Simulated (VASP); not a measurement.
# LiAl16O24 (a cell with a defect) in VASP: notebook, part 3 of 3

VASP 6.6.1. Earlier steps stand in the parts before.

## (6) Single point, PBE

Input file INCAR:

```
ALGO = Normal ; EDIFF = 1E-6
ENCUT = 650 ; GGA = PE
GGA_COMPAT = False ; ISIF = 2
ISMEAR = -1 ; ISYM = -1
LASPH = True ; LCHARG = False
LREAL = Auto ; LWAVE = False
NBANDS = 124 ; NELECT = 194.0
NELM = 120 ; PREC = Accurate
SIGMA = 0.01
```

Input file KPOINTS:

```
explicit points
1
Reciprocal
  0.25000000   0.25000000   0.25000000 1
```

Input file POSCAR:

```
LiAl16O24
1.0
    2.4039417600      1.3879164200      4.3742070900
   -4.8078835200      2.7758328500      8.7484141900
    0.0000000000     -5.5516656900      8.7484141900
Al O Li
16 24 1
Direct
    0.6433248824      0.3231726691      0.3274792793
    0.8508154377      0.4263657288      0.4274075286
    0.1447751132      0.0751763097      0.0744905493
    0.3498384096      0.1739616109      0.1796948669
    0.6418075446      0.3174719088      0.8195486611
    0.8313948201      0.4185090422      0.9175090782
    0.1456384840      0.0733604365      0.5742079100
    0.3515099257      0.1754591986      0.6755755866
    0.6449919696      0.8257947835      0.3258750317
    0.8508766975      0.9278833414      0.4272533565
    0.1651346956      0.5827071681      0.0839709883
    0.3546680646      0.6837772500      0.1819185519
    0.6466628710      0.8273018395      0.8217515057
    0.8517763220      0.9260419168      0.9269787131
    0.1456816257      0.5748924932      0.5740584117
    0.3532314144      0.6780656675      0.6739803589
    0.4421970363      0.0282695954      0.3761006724
    0.9425578729      0.1276308441      0.2774261860
    0.0626657255      0.3803629490      0.2160334979
    0.7446641545      0.2199943600      0.0256541346
    0.2476068722      0.2786405899      0.4718521418
    0.5720667568      0.4708735469      0.1214401483
    0.4429890126      0.0285193653      0.8759273319
    0.9439712517      0.1228779586      0.7769304052
    0.0463856017      0.3761123325      0.7190474947
    0.7487506002      0.2234675260      0.5269540559
    0.2348072503      0.2836772041      0.9695796975
    0.5485893907      0.4726957165      0.6260974121
    0.4479308084      0.5285661696      0.3753633553
    0.9501389917      0.6251305356      0.2824232351
    0.0525465584      0.8783629737      0.2245398224
    0.7616745556      0.7175758850      0.0319166078
    0.2477537127      0.7777930727      0.4745190281
    0.5535311139      0.9727227252      0.1255336066
    0.4244439399      0.5303615409      0.8800405093
    0.9338268185      0.6208780378      0.7854389063
    0.0539675171      0.8735972389      0.7240523009
    0.7488917083      0.7226306621      0.5296113262
    0.2518876509      0.7812261314      0.9758219367
    0.5543028490      0.9729998131      0.6253470695
    0.9981477225      0.5007009805      0.0006968797
```

Potentials or basis: VASP PAW PBE potentials, release 64 (Al, O, Li_sv).

Started as:

```
> cat potpaw_PBE.64/Al/POTCAR potpaw_PBE.64/O/POTCAR potpaw_PBE.64/Li_sv/POTCAR > POTCAR
> mpirun -np 1 vasp_std > vasp.out
```

OUTCAR:

```text
EDIFF = 1E-6
   ENCUT = 650
   GGA = PE
   ISIF = 2
   ISMEAR = -1
   ISYM = -1
   LASPH = True
   LREAL = Auto
   NELECT = 194.0
   NELM = 120
   PREC = Accurate

 ion  position               nearest neighbor table
   1  0.643  0.323  0.327-  21 1.86  18 1.87  22 1.89  26 1.96  29 1.99  19 2.06   2 2.68   8 2.79
                            41 2.81   4 2.83  12 2.87  10 3.23   2 3.24
   2  0.851  0.426  0.427-  21 1.86  28 1.88  30 1.89  29 1.97  26 1.98  19 2.02   1 2.68  11 2.79
[... 363 lines left out ...]
  Total      -10.2576161    -10.1900189     -0.3113959      0.0179997     -0.0530036     -0.3458225
  in kB      -46.9201277    -46.6109261     -1.4243791      0.0823337     -0.2424477     -1.5818524
  external PRESSURE =     -31.6518110 kB  Pullay stress =       0.0000000 kB

 VOLUME and BASIS-vectors are now :
 -----------------------------------------------------------------------------
  energy-cutoff  :      650.00
  volume of cell :      350.27
      direct lattice vectors                 reciprocal lattice vectors
     2.403941760  1.387916420  4.374207090     0.207991728  0.120084080  0.076204287
    -4.807883520  2.775832850  8.748414190    -0.103995864  0.060042040  0.038102144
     0.000000000 -5.551665690  8.748414190    -0.000000000 -0.120084080  0.038102144

 POSITION                                       TOTAL-FORCE (eV/Angst)
 -----------------------------------------------------------------------------------
     -0.00726     -0.02810      8.50621        -0.005297     -0.003959     -0.002488
     -0.00461     -0.00844     11.19080         0.000271      0.007287      0.011082
     -0.01341     -0.00393      1.94262        -0.003236      0.007435     -0.021510
      0.00460     -0.02917      4.62420         0.006853     -0.005295      0.006876
      0.01650     -2.77784     12.75453         0.010620      0.005269     -0.001411
     -0.01352     -2.77809     15.32473        -0.011499     -0.006507     -0.002345
[... 33 lines left out ...]
     -3.34556     -0.00151     16.40764         0.004355      0.000015      0.000672
     -0.00782      2.77134      8.75254         0.002032     -0.001627      0.006986
 -----------------------------------------------------------------------------------
    total drift:                               -0.017751      0.010243     -0.004319

  FREE ENERGIE OF THE ION-ELECTRON SYSTEM (eV)
  ---------------------------------------------------
  free  energy   TOTEN  =      -310.1676623259 eV

  energy  without entropy=     -310.1676623259  energy(sigma->0) =     -310.16766233
```

Wall time 3.7 min (1 thread of Intel Xeon Platinum 8175M at 2.50GHz (Skylake/Cascade Lake), shared host); peak memory 0.74 GiB.

What came out:

| Item | Value |
| --- | --- |
| Free energy | -310.1677 eV |
| Largest force | 0.023 eV/Å |

Forces in eV/Å, atoms in the order of the input:
```
Al  -0.005 -0.004 -0.002
Al   0.000  0.007  0.011
Al  -0.003  0.007 -0.022
Al   0.007 -0.005  0.007
Al   0.011  0.005 -0.001
Al  -0.011 -0.007 -0.002
Al  -0.001 -0.001 -0.006
Al  -0.002 -0.002 -0.002
Al   0.003  0.001 -0.003
Al   0.004 -0.005  0.008
Al   0.000  0.008  0.006
Al  -0.004 -0.002  0.003
Al  -0.008  0.002 -0.004
Al   0.003  0.004  0.015
Al   0.005  0.000 -0.021
Al  -0.007  0.003  0.009
O   -0.002 -0.003 -0.001
O    0.000 -0.004  0.001
O    0.003 -0.006  0.006
O    0.002 -0.007 -0.003
O    0.005  0.000  0.000
O    0.002 -0.012  0.000
O    0.003  0.000 -0.005
O   -0.002  0.002 -0.003
O    0.003  0.000 -0.001
O    0.003 -0.002 -0.002
O    0.006 -0.001  0.001
O   -0.003 -0.004  0.002
O    0.003  0.002 -0.003
O   -0.005 -0.002  0.003
O    0.002 -0.003  0.002
O   -0.004  0.002 -0.001
O   -0.001  0.001  0.001
O   -0.002 -0.001  0.004
O   -0.001  0.011 -0.001
O   -0.004  0.005 -0.005
O    0.001  0.005 -0.002
O   -0.003 -0.002  0.001
O   -0.002  0.008  0.003
O    0.004  0.000  0.001
Li   0.002 -0.002  0.007
```

Caveat: the cell carries a net charge on a neutralising background, which shifts energy and pressure; the cell is charged against a uniform background, so pressure and absolute levels hang on convention.
